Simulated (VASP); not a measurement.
# ZrO2: O into a neighbouring O vacancy, part 6 of 7

How hard is this move in ZrO2: O into a neighbouring O vacancy? Both ends are relaxed first, then a band of images between them. The start is a computed cell from the Materials Project.

VASP 6.6.1; PBEsol; plane waves and PAW (Zr_sv, O).

So far. Step 3 (Relax the start): The run ended after 29 ionic steps, 3.542 eV below its first step, once the forces on the free atoms met EDIFFG = -0.05. Step 4 (Relax the end): The run ended after 28 ionic steps, 3.775 eV below its first step, once the forces on the free atoms met EDIFFG = -0.05.

## Step 5: Nudged elastic band

Images on a straight line between the ends relax across the path, while springs keep them spaced along it.

This cell carries charge +2, set by NELECT and balanced by a uniform background.

File INCAR:

```
SYSTEM = Zr12O23
PREC = Normal
ENCUT = 400
EDIFF = 1E-05
NELM = 120
ISMEAR = 0
SIGMA = 0.05
LREAL = Auto
ALGO = Fast
GGA = PS
NELECT = 280
NBANDS = 168
LASPH = .TRUE.
LWAVE = .FALSE.
LCHARG = .FALSE.
NCORE = 2
IMAGES = 3
SPRING = -5
IBRION = 1
POTIM = 0.3
NSW = 50
EDIFFG = -0.05
ISYM = 0
ISIF = 0
```

File POSCAR:

```
Zr12O23
1.0
    0.0000000000      5.0672024918      5.0672024918
    5.0672024918      0.0000000000      5.0672024918
    7.6008037377      7.6008037377      0.0000000000
Zr O
12 23
Direct
    0.0030606497      0.0034898902      0.0008477549
    0.0070778070      0.0071848811      0.3215258541
    0.0094515968      0.0094021531      0.6516736461
    0.9999416418      0.4969594895      0.9989353060
    0.9807512203      0.5073696379      0.3366389333
    0.0044045123      0.4991549846      0.6624194357
    0.4966071356      0.0001667583      0.9987485503
    0.5074882113      0.9807633278      0.3366670210
    0.4990570958      0.0045637402      0.6623449561
    0.5102099434      0.5103671710      0.9822682017
    0.5064421022      0.5064345927      0.3359651167
    0.4982596736      0.4984004639      0.6717111385
    0.3755927456      0.3762297361      0.5971986315
    0.3756142325      0.3749228916      0.9061751379
    0.3665010714      0.8755086778      0.2530468837
    0.3879470374      0.8540318559      0.5862696463
    0.3623354966      0.8925454417      0.9116714906
    0.8752544705      0.3663458341      0.2533109324
    0.8540014607      0.3879953415      0.5864590302
    0.8925571679      0.3625521204      0.9112638877
    0.8779988463      0.8776184736      0.2511259131
    0.8830278516      0.8818047951      0.5556393865
    0.8535784630      0.8544216860      0.9677607062
    0.1288120703      0.1293645031      0.0814735274
    0.1467754404      0.1467457612      0.4098577146
    0.1220997011      0.1216024671      0.7402120236
    0.1626819962      0.5861126093      0.1034533122
    0.1583001989      0.5776057193      0.4051437622
    0.0901135612      0.6522232999      0.7558132295
    0.5861610065      0.1632745508      0.1039268979
    0.5782873899      0.1576973303      0.4055462236
    0.6521301246      0.0900752762      0.7552993579
    0.6011007524      0.6007419747      0.0959819108
    0.6268306221      0.6268257750      0.4098648727
    0.6336821583      0.6342491047      0.7507461713
```

File KPOINTS:

```
Automatic mesh
0
Gamma
2 2 2
0 0 0
```

File 00/POSCAR:

```
Zr12O23
1.0
    0.0000000000      5.0672024918      5.0672024918
    5.0672024918      0.0000000000      5.0672024918
    7.6008037377      7.6008037377      0.0000000000
Zr O
12 23
Direct
    0.0030606497      0.0034898902      0.0008477549
    0.0070778070      0.0071848811      0.3215258541
    0.0094515968      0.0094021531      0.6516736461
    0.9999416418      0.4969594895      0.9989353060
    0.9807512203      0.5073696379      0.3366389333
    0.0044045123      0.4991549846      0.6624194357
    0.4966071356      0.0001667583      0.9987485503
    0.5074882113      0.9807633278      0.3366670210
    0.4990570958      0.0045637402      0.6623449561
    0.5102099434      0.5103671710      0.9822682017
    0.5064421022      0.5064345927      0.3359651167
    0.4982596736      0.4984004639      0.6717111385
    0.3755927456      0.3762297361      0.5971986315
    0.3756142325      0.3749228916      0.9061751379
    0.3665010714      0.8755086778      0.2530468837
    0.3879470374      0.8540318559      0.5862696463
    0.3623354966      0.8925454417      0.9116714906
    0.8752544705      0.3663458341      0.2533109324
    0.8540014607      0.3879953415      0.5864590302
    0.8925571679      0.3625521204      0.9112638877
    0.8779988463      0.8776184736      0.2511259131
    0.8830278516      0.8818047951      0.5556393865
    0.8535784630      0.8544216860      0.9677607062
    0.1288120703      0.1293645031      0.0814735274
    0.1467754404      0.1467457612      0.4098577146
    0.1220997011      0.1216024671      0.7402120236
    0.1626819962      0.5861126093      0.1034533122
    0.1583001989      0.5776057193      0.4051437622
    0.0901135612      0.6522232999      0.7558132295
    0.5861610065      0.1632745508      0.1039268979
    0.5782873899      0.1576973303      0.4055462236
    0.6521301246      0.0900752762      0.7552993579
    0.6011007524      0.6007419747      0.0959819108
    0.6268306221      0.6268257750      0.4098648727
    0.6336821583      0.6342491047      0.7507461713
```

File 01/POSCAR:

```
Zr12O23
1.0
    0.0000000000      5.0672024918      5.0672024918
    5.0672024918      0.0000000000      5.0672024918
    7.6008037377      7.6008037377      0.0000000000
Zr O
12 23
Direct
    0.0023647294      0.0029212334     -0.0004394691
    0.0033540111      0.0036645850      0.3239933990
    0.0041897187      0.0043529035      0.6600407436
    0.9998012055      0.4964871593      1.0004630085
    0.9833646002      0.5102200032      0.3351566130
    0.0038044398      0.4992451648      0.6639365928
    0.4959761922      0.0002673634      1.0003023922
    0.5100625455      0.9836039540      0.3351976360
    0.4989549390      0.0040765489      0.6638662287
    0.5049259645      0.5053230556      0.9906301612
    0.5027381977      0.5029051006      0.3384266013
    0.4975764677      0.4978244918      0.6704087213
    0.3741334181      0.3746873664      0.5943778737
    0.3757785174      0.3756619092      0.9114654151
    0.3599696874      0.8871312619      0.2553379152
    0.3749297121      0.8689442458      0.5806672975
    0.3739051939      0.8813018939      0.9116190356
    0.8866028508      0.3602118104      0.2554142582
    0.8686981943      0.3750805723      0.5807107357
    0.8810419595      0.3743323537      0.9114388670
    0.8764062163      0.8764021862      0.2527365036
    0.8866216767      0.8860491620      0.5595946102
    0.8564019900      0.8571402412      0.9549817851
    0.1273105675      0.1278374900      0.0786854430
    0.1980572753      0.1982555535      0.3717765575
    0.1223110496      0.1223415087      0.7454770254
    0.1497209930      0.6010136962      0.0978510937
    0.1517882334      0.5892710830      0.4074078165
    0.1016782832      0.6409481679      0.7557644969
    0.6007753197      0.1503846269      0.0981569980
    0.5895726247      0.1516084797      0.4076520166
    0.6406725761      0.1018439044      0.7554821646
    0.6047533368      0.6049549742      0.0999338847
    0.6253243960      0.6255470824      0.4114789459
    0.6364935849      0.6369650483      0.7379629363
```

File 02/POSCAR:

```
Zr12O23
1.0
    0.0000000000      5.0672024918      5.0672024918
    5.0672024918      0.0000000000      5.0672024918
    7.6008037377      7.6008037377      0.0000000000
Zr O
12 23
Direct
    0.0016688090      0.0023525767     -0.0017266931
   -0.0003697848      0.0001442889      0.3264609440
   -0.0010721595     -0.0006963460      0.6684078411
    0.9996607692      0.4960148291      1.0019907109
    0.9859779802      0.5130703686      0.3336742926
    0.0032043672      0.4993353450      0.6654537499
    0.4953452487      0.0003679685      1.0018562342
    0.5126368796      0.9864445802      0.3337282509
    0.4988527822      0.0035893576      0.6653875012
    0.4996419856      0.5002789401      0.9989921206
    0.4990342932      0.4993756086      0.3408880859
    0.4968932618      0.4972485196      0.6691063042
    0.3726740906      0.3731449966      0.5915571158
    0.3759428024      0.3764009267      0.9167556922
    0.3534383034      0.8987538460      0.2576289466
    0.3619123868      0.8838566358      0.5750649488
    0.3854748912      0.8700583462      0.9115665806
    0.8979512311      0.3540777867      0.2575175840
    0.8833949280      0.3621658030      0.5749624413
    0.8695267512      0.3861125870      0.9116138464
    0.8748135864      0.8751858987      0.2543470940
    0.8902155018      0.8902935288      0.5635498339
    0.8592255171      0.8598587965      0.9422028640
    0.1258090647      0.1263104768      0.0758973586
    0.2493391102      0.2497653458      0.3336954004
    0.1225223980      0.1230805503      0.7507420272
    0.1367599899      0.6159147832      0.0922488753
    0.1452762679      0.6009364468      0.4096718709
    0.1132430053      0.6296730358      0.7557157644
    0.6153896328      0.1374947030      0.0923870982
    0.6008578596      0.1455196291      0.4097578095
    0.6292150277      0.1136125326      0.7556649713
    0.6084059211      0.6091679738      0.1038858586
    0.6238181699      0.6242683897      0.4130930190
    0.6393050115      0.6396809918      0.7251797013
```

File 03/POSCAR:

```
Zr12O23
1.0
    0.0000000000      5.0672024918      5.0672024918
    5.0672024918      0.0000000000      5.0672024918
    7.6008037377      7.6008037377      0.0000000000
Zr O
12 23
Direct
    0.0009728886      0.0017839199     -0.0030139171
   -0.0040935806     -0.0033760072      0.3289284889
   -0.0063340376     -0.0057455956      0.6767749386
    0.9995203330      0.4955424988      1.0035184134
    0.9885913602      0.5159207339      0.3321919722
    0.0026042947      0.4994255252      0.6669709070
    0.4947143052      0.0004685736      1.0034100762
    0.5152112138      0.9892852064      0.3322588658
    0.4987506254      0.0031021662      0.6669087738
    0.4943580068      0.4952348246      1.0073540800
    0.4953303887      0.4958461166      0.3433495705
    0.4962100560      0.4966725475      0.6678038870
    0.3712147630      0.3716026268      0.5887363580
    0.3761070874      0.3771399443      0.9220459694
    0.3469069193      0.9103764300      0.2599199781
    0.3488950614      0.8987690257      0.5694626000
    0.3970445884      0.8588147984      0.9115141255
    0.9092996114      0.3479437630      0.2596209097
    0.8980916616      0.3492510338      0.5692141468
    0.8580115428      0.3978928204      0.9117888258
    0.8732209564      0.8739696112      0.2559576845
    0.8938093268      0.8945378956      0.5675050576
    0.8620490442      0.8625773518      0.9294239429
    0.1243075619      0.1247834636      0.0731092743
    0.3006209451      0.3012751380      0.2956142433
    0.1227337464      0.1238195919      0.7560070289
    0.1237989868      0.6308158701      0.0866466568
    0.1387643024      0.6126018105      0.4119359252
    0.1248077274      0.6183979038      0.7556670319
    0.6300039460      0.1246047792      0.0866171983
    0.6121430944      0.1394307785      0.4118636024
    0.6177574792      0.1253811609      0.7558477780
    0.6120585055      0.6133809734      0.1078378325
    0.6223119437      0.6229896971      0.4147070922
    0.6421164381      0.6423969354      0.7123964663
```

File 04/POSCAR:

```
Zr12O23
1.0
    0.0000000000      5.0672024918      5.0672024918
    5.0672024918      0.0000000000      5.0672024918
    7.6008037377      7.6008037377      0.0000000000
Zr O
12 23
Direct
    0.0002769683      0.0012152632     -0.0043011411
   -0.0078173765     -0.0068963033      0.3313960338
   -0.0115959158     -0.0107948452      0.6851420361
    0.9993798967      0.4950701686      1.0050461158
    0.9912047401      0.5187710992      0.3307096519
    0.0020042222      0.4995157054      0.6684880641
    0.4940833618      0.0005691787      1.0049639181
    0.5177855480      0.9921258326      0.3307894808
    0.4986484686      0.0026149749      0.6684300464
    0.4890740279      0.4901907092      1.0157160395
    0.4916264842      0.4923166245      0.3458110551
    0.4955268501      0.4960965754      0.6665014698
    0.3697554355      0.3700602571      0.5859156002
    0.3762713723      0.3778789619      0.9273362466
    0.3403755353      0.9219990141      0.2622110096
    0.3358777361      0.9136814156      0.5638602512
    0.4086142857      0.8475712506      0.9114616705
    0.9206479917      0.3418097393      0.2617242355
    0.9127883952      0.3363362646      0.5634658523
    0.8464963344      0.4096730537      0.9119638051
    0.8716283264      0.8727533238      0.2575682750
    0.8974031519      0.8987822625      0.5714602813
    0.8648725712      0.8652959070      0.9166450218
    0.1228060591      0.1232564505      0.0703211899
    0.3519027800      0.3527849303      0.2575330862
    0.1229450949      0.1245586335      0.7612720307
    0.1108379836      0.6457169570      0.0810444384
    0.1322523369      0.6242671742      0.4141999796
    0.1363724494      0.6071227718      0.7556182993
    0.6446182591      0.1117148553      0.0808472984
    0.6234283293      0.1333419279      0.4139693954
    0.6062999308      0.1371497891      0.7560305847
    0.6157110898      0.6175939729      0.1117898064
    0.6208057176      0.6217110044      0.4163211654
    0.6449278647      0.6451128790      0.6996132313
```

The projector-augmented-wave data sets are Zr_sv and O (PBE family, release 64).

Run with:

```
$ mpirun -np 6 vasp_std
```

What it wrote:

```text
[banner, memory and clock lines left out]
running    6 mpi-ranks, on    1 nodes
 each image running on    2 cores
 distrk:  each k-point on    2 cores,    1 groups
 distr:  one band on    2 cores,    1 groups

 POSCAR found type information on POSCAR ZrO
 01/POSCAR found :  2 types and      35 ions
 [... a notice as in an earlier step ...]

 LDA part: xc-table for (Slater+PW92), standard interpolation
 POSCAR found type information on POSCAR ZrO
 00/POSCAR found :  2 types and      35 ions
 POSCAR found type information on POSCAR ZrO
 04/POSCAR found :  2 types and      35 ions
 POSCAR, INCAR and KPOINTS ok, starting setup
 FFT: planning ... GRIDC
 FFT: planning ... GRID_SOFT
 FFT: planning ... GRID
 WAVECAR not read
 entering main loop
       N       E                     dE             d eps       ncg     rms          rms(c)
DAV:   1     0.247171857063E+04    0.24717E+04   -0.13646E+05  2688   0.141E+03
DAV:   2    -0.197199102429E+03   -0.26689E+04   -0.25863E+04  3224   0.441E+02
DAV:   3    -0.414854623965E+03   -0.21766E+03   -0.21634E+03  3416   0.120E+02
DAV:   4    -0.432373570568E+03   -0.17519E+02   -0.17502E+02  4368   0.272E+01
DAV:   5    -0.433624750493E+03   -0.12512E+01   -0.12511E+01  3600   0.516E+00BRMIX: very serious problems
 the old and the new charge density differ
 old charge density:   282.00000 new  279.99999
    0.894E+01
BRMIX: very serious problems
 the old and the new charge density differ
 old charge density:   282.00000 new  279.99999
BRMIX: very serious problems
 the old and the new charge density differ
 old charge density:   282.00000 new  279.99999
RMM:   6    -0.365628722507E+03    0.67996E+02   -0.29020E+02  2720   0.343E+01    0.417E+01
RMM:   7    -0.369672794203E+03   -0.40441E+01   -0.79843E+01  3928   0.132E+01    0.158E+01
RMM:   8    -0.369007859287E+03    0.66493E+00   -0.26149E+01  2951   0.110E+01    0.960E+00
RMM:   9    -0.368126230799E+03    0.88163E+00   -0.28657E+00  3312   0.485E+00    0.241E+00
RMM:  10    -0.368322075709E+03   -0.19584E+00   -0.37842E+00  3819   0.344E+00    0.247E+00
RMM:  11    -0.368300959979E+03    0.21116E-01   -0.11081E+00  3897   0.196E+00    0.109E+00
RMM:  12    -0.368347543689E+03   -0.46584E-01   -0.56981E-01  4334   0.121E+00    0.912E-01
WARNING in EDDRMM: call to ZHEGV failed, returncode =   6  3    107
RMM:  13    -0.368348587226E+03   -0.10435E-02   -0.17296E-01  4335   0.810E-01    0.276E-01
RMM:  14    -0.368355333522E+03   -0.67463E-02   -0.88035E-02  4665   0.470E-01    0.218E-01
RMM:  15    -0.368358012223E+03   -0.26787E-02   -0.29882E-02  4707   0.264E-01    0.119E-01
RMM:  16    -0.368358963335E+03   -0.95111E-03   -0.13013E-02  4545   0.179E-01    0.168E-01
RMM:  17    -0.368359419195E+03   -0.45586E-03   -0.46768E-03  4724   0.106E-01    0.206E-01
RMM:  18    -0.368359855086E+03   -0.43589E-03   -0.37944E-03  4577   0.131E-01    0.412E-01
WARNING in EDDRMM: call to ZHEGV failed, returncode =   8  4    101
WARNING in EDDRMM: call to ZHEGV failed, returncode =   6  3    132
RMM:  19    -0.368359812973E+03    0.42112E-04   -0.11942E-03  4533   0.700E-02    0.373E-01
WARNING in EDDRMM: call to ZHEGV failed, returncode =   8  4     90
RMM:  20    -0.368359977539E+03   -0.16457E-03   -0.93271E-04  4375   0.578E-02    0.410E-01
RMM:  21    -0.368360192478E+03   -0.21494E-03   -0.84990E-04  4383   0.610E-02    0.402E-01
WARNING in EDDRMM: call to ZHEGV failed, returncode =   6  3    118
WARNING in EDDRMM: call to ZHEGV failed, returncode =   8  4     95
WARNING in EDDRMM: call to ZHEGV failed, returncode =   8  4     99
RMM:  22    -0.368360026373E+03    0.16610E-03   -0.24651E-04  4234   0.403E-02    0.335E-01
RMM:  23    -0.368359811917E+03    0.21446E-03   -0.22218E-04  4108   0.392E-02    0.254E-01
RMM:  24    -0.368359672825E+03    0.13909E-03   -0.35333E-04  4031   0.431E-02    0.173E-01
WARNING in EDDRMM: call to ZHEGV failed, returncode =   6  3    116
RMM:  25    -0.368359659193E+03    0.13632E-04   -0.60628E-05  3141   0.198E-02    0.141E-01
RMM:  26    -0.368359634553E+03    0.24640E-04   -0.62556E-05  3030   0.215E-02    0.946E-02
RMM:  27    -0.368359615131E+03    0.19422E-04   -0.62385E-05  3003   0.209E-02    0.487E-02
RMM:  28    -0.368359612179E+03    0.29520E-05   -0.39078E-05  2222   0.144E-02
   1 F= -.36835961E+03 E0= -.36835961E+03  d E =-.368360E+03
[... from here on, the cycles between the ionic steps are left out ...]
   2 F= -.36860299E+03 E0= -.36860299E+03  d E =-.243375E+00
   3 F= -.36868263E+03 E0= -.36868263E+03  d E =-.796419E-01
   4 F= -.36876695E+03 E0= -.36876695E+03  d E =-.843217E-01
   5 F= -.36882530E+03 E0= -.36882530E+03  d E =-.583480E-01
   6 F= -.36885111E+03 E0= -.36885111E+03  d E =-.258080E-01
[...]
WARNING in EDDRMM: call to ZHEGV failed, returncode =   6  3    112
[...]
WARNING in EDDRMM: call to ZHEGV failed, returncode =   8  4     49
[...]
WARNING in EDDRMM: call to ZHEGV failed, returncode =   6  3     57
WARNING in EDDRMM: call to ZHEGV failed, returncode =   6  3    134
   7 F= -.36888434E+03 E0= -.36888434E+03  d E =-.332379E-01
[...]
WARNING in EDDRMM: call to ZHEGV failed, returncode =   8  4    124
[...]
WARNING in EDDRMM: call to ZHEGV failed, returncode =   6  3     59
[...]
WARNING in EDDRMM: call to ZHEGV failed, returncode =   8  4    132
[...]
WARNING in EDDRMM: call to ZHEGV failed, returncode =   6  3     49
   8 F= -.36890921E+03 E0= -.36890921E+03  d E =-.248641E-01
[...]
WARNING in EDDRMM: call to ZHEGV failed, returncode =   8  4    129
[...]
WARNING in EDDRMM: call to ZHEGV failed, returncode =   8  4     61
   9 F= -.36891755E+03 E0= -.36891755E+03  d E =-.834178E-02
  10 F= -.36892502E+03 E0= -.36892502E+03  d E =-.747255E-02
[...]
WARNING in EDDRMM: call to ZHEGV failed, returncode =   6  3     51
WARNING in EDDRMM: call to ZHEGV failed, returncode =   8  4     51
  11 F= -.36893146E+03 E0= -.36893146E+03  d E =-.643620E-02
[...]
WARNING in EDDRMM: call to ZHEGV failed, returncode =   8  4     59
WARNING in EDDRMM: call to ZHEGV failed, returncode =   6  3     59
WARNING in EDDRMM: call to ZHEGV failed, returncode =   6  3    130
  12 F= -.36893785E+03 E0= -.36893785E+03  d E =-.638925E-02
  13 F= -.36894321E+03 E0= -.36894321E+03  d E =-.535989E-02
  14 F= -.36894971E+03 E0= -.36894971E+03  d E =-.650570E-02
[...]
WARNING in EDDRMM: call to ZHEGV failed, returncode =   8  4     51
  15 F= -.36895649E+03 E0= -.36895649E+03  d E =-.677097E-02
[...]
WARNING in EDDRMM: call to ZHEGV failed, returncode =   6  3    123
[...]
WARNING in EDDRMM: call to ZHEGV failed, returncode =   8  4     78
WARNING in EDDRMM: call to ZHEGV failed, returncode =   8  4     98
[...]
WARNING in EDDRMM: call to ZHEGV failed, returncode =   6  3     49
[...]
WARNING in EDDRMM: call to ZHEGV failed, returncode =   6  3     51
  16 F= -.36896563E+03 E0= -.36896563E+03  d E =-.914609E-02
[...]
WARNING in EDDRMM: call to ZHEGV failed, returncode =   8  4     52
  17 F= -.36897844E+03 E0= -.36897844E+03  d E =-.128107E-01
[...]
WARNING in EDDRMM: call to ZHEGV failed, returncode =   8  4     55
  18 F= -.36898829E+03 E0= -.36898829E+03  d E =-.985087E-02
[...]
WARNING in EDDRMM: call to ZHEGV failed, returncode =   6  3    106
[...]
WARNING in EDDRMM: call to ZHEGV failed, returncode =   8  4     57
[...]
WARNING in EDDRMM: call to ZHEGV failed, returncode =   6  3     96
  19 F= -.36899087E+03 E0= -.36899087E+03  d E =-.257568E-02
  20 F= -.36899135E+03 E0= -.36899135E+03  d E =-.478245E-03
 BRION: g(F)=  0.174E-02 g(S)=  0.000E+00 retain N=  2 mean eig= 3.02
 eig:   0.798  5.241
 bond charge predicted
       N       E                     dE             d eps       ncg     rms          rms(c)
DAV:   1    -0.368975240526E+03    0.16104E-01   -0.15380E+01  2688   0.119E+01    0.534E-01
RMM:   2    -0.368995414897E+03   -0.20174E-01   -0.23434E-01  2946   0.148E+00    0.257E-01
RMM:   3    -0.368998368575E+03   -0.29537E-02   -0.44091E-02  3786   0.446E-01    0.162E-01
RMM:   4    -0.368998813288E+03   -0.44471E-03   -0.98827E-03  4313   0.193E-01    0.530E-02
RMM:   5    -0.368999122103E+03   -0.30881E-03   -0.36882E-03  4703   0.950E-02    0.346E-02
RMM:   6    -0.368999283700E+03   -0.16160E-03   -0.17299E-03  4376   0.562E-02    0.209E-02
RMM:   7    -0.368999341700E+03   -0.58000E-04   -0.63065E-04  3984   0.367E-02    0.109E-02
WARNING in EDDRMM: call to ZHEGV failed, returncode =   8  4     68
RMM:   8    -0.368999369942E+03   -0.28242E-04   -0.33549E-04  3635   0.254E-02    0.489E-03
RMM:   9    -0.368999381742E+03   -0.11800E-04   -0.13534E-04  3007   0.169E-02    0.345E-03
RMM:  10    -0.368999386715E+03   -0.49736E-05   -0.59813E-05  2810   0.129E-02
  21 F= -.36899939E+03 E0= -.36899939E+03  d E =-.803982E-02
 BRION: g(F)=  0.112E-02 g(S)=  0.000E+00
 BRIONS problems: POTIM should be increased
 retain N=  1 mean eig=12.85
 eig:  12.845
 reached required accuracy - stopping structural energy minimisation
```

It took 49 min on 6 MPI ranks of Intel Xeon Platinum 8259CL at 2.50GHz (Skylake/Cascade Lake), shared host; peak memory 1.6 GiB.

[end of part 6 of 7]

[Lines on the potential files, build, host, timing and source positions are cut from VASP's logs without a mark.]

[Logs are printed without paths, hosts, clocks, repeated set-up lines and the standing remarks that a program may print on its own settings, such as how far it seeks lower states.]

[Hosts, paths, dates, database ids (printed as entryN), source tags and the programs' standing remarks are cut or masked in the printed files.]

[Runs that stopped without an error message from VASP are left out.]
